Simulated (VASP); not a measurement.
# Li2Pt (P6/mmm) in VASP: single point with PBEsol

Aim: the single point of Li2Pt with PBEsol.

Program: VASP 6.6.1. These are calculated values, not measurements. Logs are shortened: lines on timing, memory, paths and dates and some standing lists are left out, and cuts for length are marked.

## 1. The cell of the first run

The structure is hexagonal, space group P6/mmm (No. 191). Conventional cell: a = 4.186 Å, b = 4.186 Å, c = 2.661 Å, α = 90.00°, β = 90.00°, γ = 120.00°. Within 3.2 Å of Li (site symmetry -6m2) lie 5 Li at 2.42 to 2.66 Å and 6 Pt at 2.76 Å. Within 3.5 Å of Pt (site symmetry 6/mmm) lie 2 Pt at 2.66 Å and 12 Li at 2.76 Å.

## 2. Single point, PBEsol

The input, INCAR:

```
  ALGO = Normal
  EDIFF = 1E-6
  ENCUT = 750
  GGA = PS
  GGA_COMPAT = F
  ISIF = 2
  ISMEAR = 0
  LASPH = T
  LCHARG = F
  LREAL = F
  LWAVE = F
  NBANDS = 15
  NELM = 120
  PREC = Accurate
  SIGMA = 0.05
```

The input, KPOINTS:

```
k-points
0
Gamma
  12 12 14
```

The input, POSCAR:

```
Li2Pt
1.0
    4.1860000000      0.0000000000      0.0000000000
   -2.0930000000      3.6251823400      0.0000000000
    0.0000000000      0.0000000000      2.6610000000
Li Pt
2 1
Direct
    0.3333333300      0.6666666700      0.5000000000
    0.6666666700      0.3333333300      0.5000000000
    0.0000000000      0.0000000000      0.0000000000
```

Potentials or basis: VASP PAW PBE potentials, release 64 (Li_sv, Pt).

On the command line:

```
$ cat potpaw_PBE.64/Li_sv/POTCAR potpaw_PBE.64/Pt/POTCAR > POTCAR
$ mpirun -np 1 vasp_std > vasp.out
```

OUTCAR:

```text
EDIFF = 1E-6
   ENCUT = 750
   GGA = PS
   ISIF = 2
   ISMEAR = 0
   LASPH = T
   LREAL = F
   NELM = 120
   PREC = Accurate

 ion  position               nearest neighbor table
   1  0.333  0.667  0.500-   2 2.42   2 2.42   2 2.42   3 2.76   3 2.76   3 2.76   3 2.76   3 2.76
                             3 2.76
   2  0.667  0.333  0.500-   1 2.42   1 2.42   1 2.42   3 2.76   3 2.76   3 2.76   3 2.76   3 2.76
                             3 2.76
   3  0.000  0.000  0.000-   1 2.76   2 2.76   1 2.76   2 2.76   1 2.76   1 2.76   2 2.76   2 2.76
                             2 2.76   2 2.76   1 2.76   1 2.76

  LATTYP: Found a hexagonal cell.
 ALAT       =     4.1860000000
 C/A-ratio  =     0.6356903966

  Lattice vectors:

 A1 = (   4.1860000000,   0.0000000000,   0.0000000000)
 A2 = (  -2.0930000000,   3.6251823400,   0.0000000000)
 A3 = (   0.0000000000,   0.0000000000,   2.6610000000)

Analysis of symmetry for initial positions (statically):
=====================================================================
 Subroutine PRICEL returns:
 Original cell was already a primitive cell.

 Routine SETGRP: Setting up the symmetry group for a
 hexagonal supercell.

 Subroutine GETGRP returns: Found 24 space group operations
 (whereof 24 operations were pure point group operations)
 out of a pool of 24 trial point group operations.

The static configuration has the point symmetry D_6h.

Analysis of symmetry for dynamics (positions and initial velocities):
=====================================================================
 Subroutine PRICEL returns:
 Original cell was already a primitive cell.

 Routine SETGRP: Setting up the symmetry group for a
 hexagonal supercell.

 Subroutine GETGRP returns: Found 24 space group operations
 (whereof 24 operations were pure point group operations)
 out of a pool of 24 trial point group operations.

The dynamic configuration has the point symmetry D_6h.

 Subroutine INISYM returns: Found 24 space group operations
 (whereof 24 operations are pure point group operations),
 and found     1 'primitive' translations

----------------------------------------------------------------------------------------

                                     Primitive cell

  volume of cell :      40.3807

  direct lattice vectors                    reciprocal lattice vectors
     4.186000000  0.000000000  0.000000000     0.238891543  0.137924097  0.000000000
    -2.093000000  3.625182340  0.000000000     0.000000000  0.275848194  0.000000000
     0.000000000  0.000000000  2.661000000     0.000000000  0.000000000  0.375798572

  length of vectors
     4.186000000  4.186000000  2.661000000     0.275848194  0.275848194  0.375798572

  position of ions in fractional coordinates (direct lattice)
     0.333333330  0.666666670  0.500000000
     0.666666670  0.333333330  0.500000000
     0.000000000  0.000000000  0.000000000

  ion indices of the primitive-cell ions
   primitive index   ion index
                 1           1
                 2           2
                 3           3

----------------------------------------------------------------------------------------

 KPOINTS: k-points

Automatic generation of k-mesh.
 Grid dimensions read from file:
 generate k-points for:   12   12   14

 Generating k-lattice:

  Cartesian coordinates                     Fractional coordinates (reciprocal lattice)
     0.019907629  0.011493675  0.000000000     0.083333333  0.000000000  0.000000000
     0.000000000  0.022987349  0.000000000     0.000000000  0.083333333  0.000000000
     0.000000000  0.000000000  0.026842755     0.000000000  0.000000000  0.071428571

  Length of vectors
     0.022987349  0.022987349  0.026842755

  Shift w.r.t. Gamma in fractional coordinates (k-lattice)
     0.000000000  0.000000000  0.000000000

 Subroutine IBZKPT returns following result:
 ===========================================

 Found    152 irreducible k-points:

 Following reciprocal coordinates:
            Coordinates               Weight
  0.000000  0.000000  0.000000      1.000000
  0.083333  0.000000  0.000000      6.000000
  0.166667 -0.000000  0.000000      6.000000
  0.250000 -0.000000  0.000000      6.000000
  0.333333 -0.000000  0.000000      6.000000
  0.416667  0.000000  0.000000      6.000000
[... 16 lines left out ...]
  0.250000 -0.000000  0.071429     12.000000
  0.333333 -0.000000  0.071429     12.000000
 [... further k-points ...]
   k-points           NKPTS =    152   k-points in BZ     NKDIM =    152   number of bands    NBANDS=     15
   number of dos      NEDOS =    301   number of ions     NIONS =      3
   total plane-waves  NPLWV =  38400
   dimension x,y,z NGX =    40 NGY =   40 NGZ =   24
   dimension x,y,z NGXF=    80 NGYF=   80 NGZF=   48
   ions per type =               2   1
   NGX,Y,Z   is equivalent  to a cutoff of  15.89, 15.89, 14.99 a.u.
   NGXF,Y,Z  is equivalent  to a cutoff of  31.77, 31.77, 29.99 a.u.
 SYSTEM =  unknown system
   PREC   = accura    normal or accurate (medium, high low for compatibility)
   ISTART =      0    job   : 0-new  1-cont  2-samecut
   ICHARG =      2    charge: 1-file 2-atom 10-const
   ISPIN  =      1    spin polarized calculation?
   LNONCOLLINEAR =      F non collinear calculations
   LSORBIT =      F    spin-orbit coupling
   LASPH  =      T    aspherical Exc in radial PAW
   ENCUT  =  750.0 eV  55.12 Ry    7.42 a.u.   9.35  9.35  5.94*2*pi/ulx,y,z
   NELM   =    120;   NELMIN=  2; NELMDL= -5     # of ELM steps
   EDIFF  = 0.1E-05   stopping-criterion for ELM
   LREAL  =      F    real-space projection
   EDIFFG = 0.1E-04   stopping-criterion for IOM
   NSW    =      0    number of steps for IOM
   IBRION =     -1    ionic relax: 0-MD 1-quasi-New 2-CG
   NFREE  =      0    steps in history (QN), initial steepest desc. (CG)
   ISIF   =      2    stress and relaxation
   ISYM   =      2    0-nonsym 1-usesym 2-fastsym
   POTIM  = 0.5000    time-step for ionic-motion
   TEBEG  =    0.0;   TEEND  =   0.0 temperature during run
   PSTRESS=    0.0 pullay stress
   NELECT =      16.0000    total number of electrons
   NUPDOWN=      -1.0000    fix difference up-down
   EMIN   =  10.00;   EMAX   =-10.00  energy-range for DOS
   EFERMI =   0.00;   METHOD = LEGACY
   ISMEAR =     0;   SIGMA  =   0.05  broadening in eV -4-tet -1-fermi 0-gaus
   EFERMI_NEDOS =   21; number of points for ismear=-14 and -15
   IALGO  =     38    algorithm
   IMIX   =      4    mixing-type and parameters
     AMIX     =   0.40;   BMIX     =  1.00
     AMIX_MAG =   1.60;   BMIX_MAG =  1.00
  volume/ion in A,a.u.               =      13.46        90.83
  Fermi-wavevector in a.u.,A,eV,Ry     =   1.202422  2.272248 19.671551  1.445818
  Thomas-Fermi vector in A             =   2.338204
   LORBIT       =      0    0 simple, 1 ext, 2 COOP (PROOUT), +10 PAW based schemes
   GGA     = PS    functional components
   LHFCALC =     F    Hartree Fock is set to
   AEXX    =    0.0000 exact exchange contribution
   IVDW    =     0    specifies the selected vdW correction
   LEPSILON=     F    determine dielectric tensor
   LRPA    =     F    only Hartree local field effects (RPA)
 non-spin polarized calculation
 Gauss-broadening in eV      SIGMA  =   0.05
  energy-cutoff  :      750.00
  volume of cell :       40.38
 maximum number of plane-waves:      1908
 NGX is ok and might be reduce to    40
   NGX = 19   NGY = 19   NGZ = 11

 number of electron      15.9999996 magnetization

 Free energy of the ion-electron system (eV)
  ---------------------------------------------------
  ext. energy  EPLUGINS =         0.00000000
  ---------------------------------------------------
  free energy    TOTEN  =       -12.34328426 eV

  energy without entropy =      -12.34206491  energy(sigma->0) =      -12.34267459

 E-fermi :   5.1209     XC(G=0): -10.3003

 val. band max:        5.1143905590   @ k =   0.4167   0.0833   0.2143
 cond. band min:       5.1301004709   @ k =   0.2500  -0.0000   0.4286
 fundamental gap:      0.0157099120
 Fermi energy:         5.1209159217

 k-point     1 :       0.0000    0.0000    0.0000
  band No.  band energies     occupation
      1     -39.9351      2.00000
      2     -39.8224      2.00000
      3      -1.6147      2.00000
      4       0.6598      2.00000
      5       1.7763      2.00000
      6       1.7763      2.00000
      7       4.4188      2.00000
      8       4.4188      2.00000
      9       8.9033      0.00000
     10       8.9033      0.00000
     11      11.4893      0.00000
     12      11.4893      0.00000
     13      14.1673      0.00000
     14      15.1185      0.00000
     15      16.8599      0.00000

 k-point     2 :       0.0833    0.0000    0.0000
  band No.  band energies     occupation
      1     -39.9333      2.00000
      2     -39.8241      2.00000
      3      -1.5730      2.00000
      4       0.6853      2.00000
      5       1.7751      2.00000
      6       1.8247      2.00000
      7       4.4100      2.00000
      8       4.4171      2.00000
      9       8.3164      0.00000
     10       8.5274      0.00000
     11      11.8526      0.00000
     12      11.9407      0.00000
     13      14.3238      0.00000
     14      15.4027      0.00000
     15      16.9715      0.00000

 k-point     3 :       0.1667   -0.0000    0.0000
  band No.  band energies     occupation
      1     -39.9282      2.00000
      2     -39.8290      2.00000
      3      -1.4578      2.00000
      4       0.7642      2.00000
      5       1.7795      2.00000
      6       1.9657      2.00000
      7       4.3863      2.00000
      8       4.4125      2.00000
      9       7.1784      0.00000
     10       7.7806      0.00000
     11      12.3015      0.00000
     12      12.9168      0.00000
     13      14.7720      0.00000
     14      16.2805      0.00000
     15      17.2998      0.00000
[... 343 lines left out ...]
 k-point    23 :       0.2500   -0.0000    0.0714
  band No.  band energies     occupation
      1     -39.9188      2.00000
      2     -39.8354      2.00000
      3      -1.1163      2.00000
      4       0.9795      2.00000
      5       1.8561      2.00000
      6       2.2233      2.00000
      7       4.0242      2.00000
      8       4.0962      2.00000
      9       6.2764      0.00000
     10       7.3240      0.00000
     11      12.5238      0.00000
     12      14.1829      0.00000
     13      15.2777      0.00000
     14      16.7987      0.00000
     15      17.8281      0.00000

 k-point    24 :       0.3333   -0.0000    0.0714
  band No.  band energies     occupation
      1     -39.9092      2.00000
      2     -39.8448      2.00000
      3      -0.9467      2.00000
      4       1.1304      2.00000
      5       1.9926      2.00000
      6       2.4815      2.00000
      7       3.8877      2.00000
      8       4.0501      2.00000
      9       5.2364      0.00109
     10       6.6752      0.00000
     11      12.6126      0.00000
     12      15.4603      0.00000
     13      16.0010      0.00000
     14      17.3244      0.00000
     15      19.3132      0.00000

 [... further k-points ...]
[... 5 lines left out ...]
  --------------------------------------------------------------------------------------
  -------------------------------------------------------------------------------------
  Total       -0.2529470     -0.2529470     -0.7964589      0.0000000     -0.0000000      0.0000000
  in kB      -10.0361257    -10.0361257    -31.6009381      0.0000000     -0.0000000      0.0000000
  external PRESSURE =     -17.2243965 kB  Pullay stress =       0.0000000 kB

 VOLUME and BASIS-vectors are now :
 -----------------------------------------------------------------------------
  energy-cutoff  :      750.00
  volume of cell :       40.38
      direct lattice vectors                 reciprocal lattice vectors
     4.186000000  0.000000000  0.000000000     0.238891543  0.137924097  0.000000000
    -2.093000000  3.625182340  0.000000000     0.000000000  0.275848194  0.000000000
     0.000000000  0.000000000  2.661000000     0.000000000  0.000000000  0.375798572

 POSITION                                       TOTAL-FORCE (eV/Angst)
 -----------------------------------------------------------------------------------
     -0.00000      2.41679      1.33050        -0.000000      0.000000      0.000000
      2.09300      1.20839      1.33050         0.000000     -0.000000     -0.000000
      0.00000      0.00000      0.00000        -0.000000      0.000000      0.000000
 -----------------------------------------------------------------------------------
    total drift:                                0.000000     -0.000000     -0.000000

  FREE ENERGIE OF THE ION-ELECTRON SYSTEM (eV)
  ---------------------------------------------------
  free  energy   TOTEN  =       -12.3432842622 eV

  energy  without entropy=      -12.3420649086  energy(sigma->0) =      -12.34267459
```

Wall time 2.4 min (1 thread of Intel Xeon 8481C, shared host); peak memory 0.3 GiB.

What came out:

```
Free energy            : -12.3433 eV
Pressure               : -1.7 GPa
Band gap on the k mesh : zero (bands 8 and 9 overlap by 1.84 eV)
```

Caveat: the PAW data sets were made with another functional, which shifts forces and pressure a little; spin-orbit coupling is left out, which moves the levels of the heavy elements.
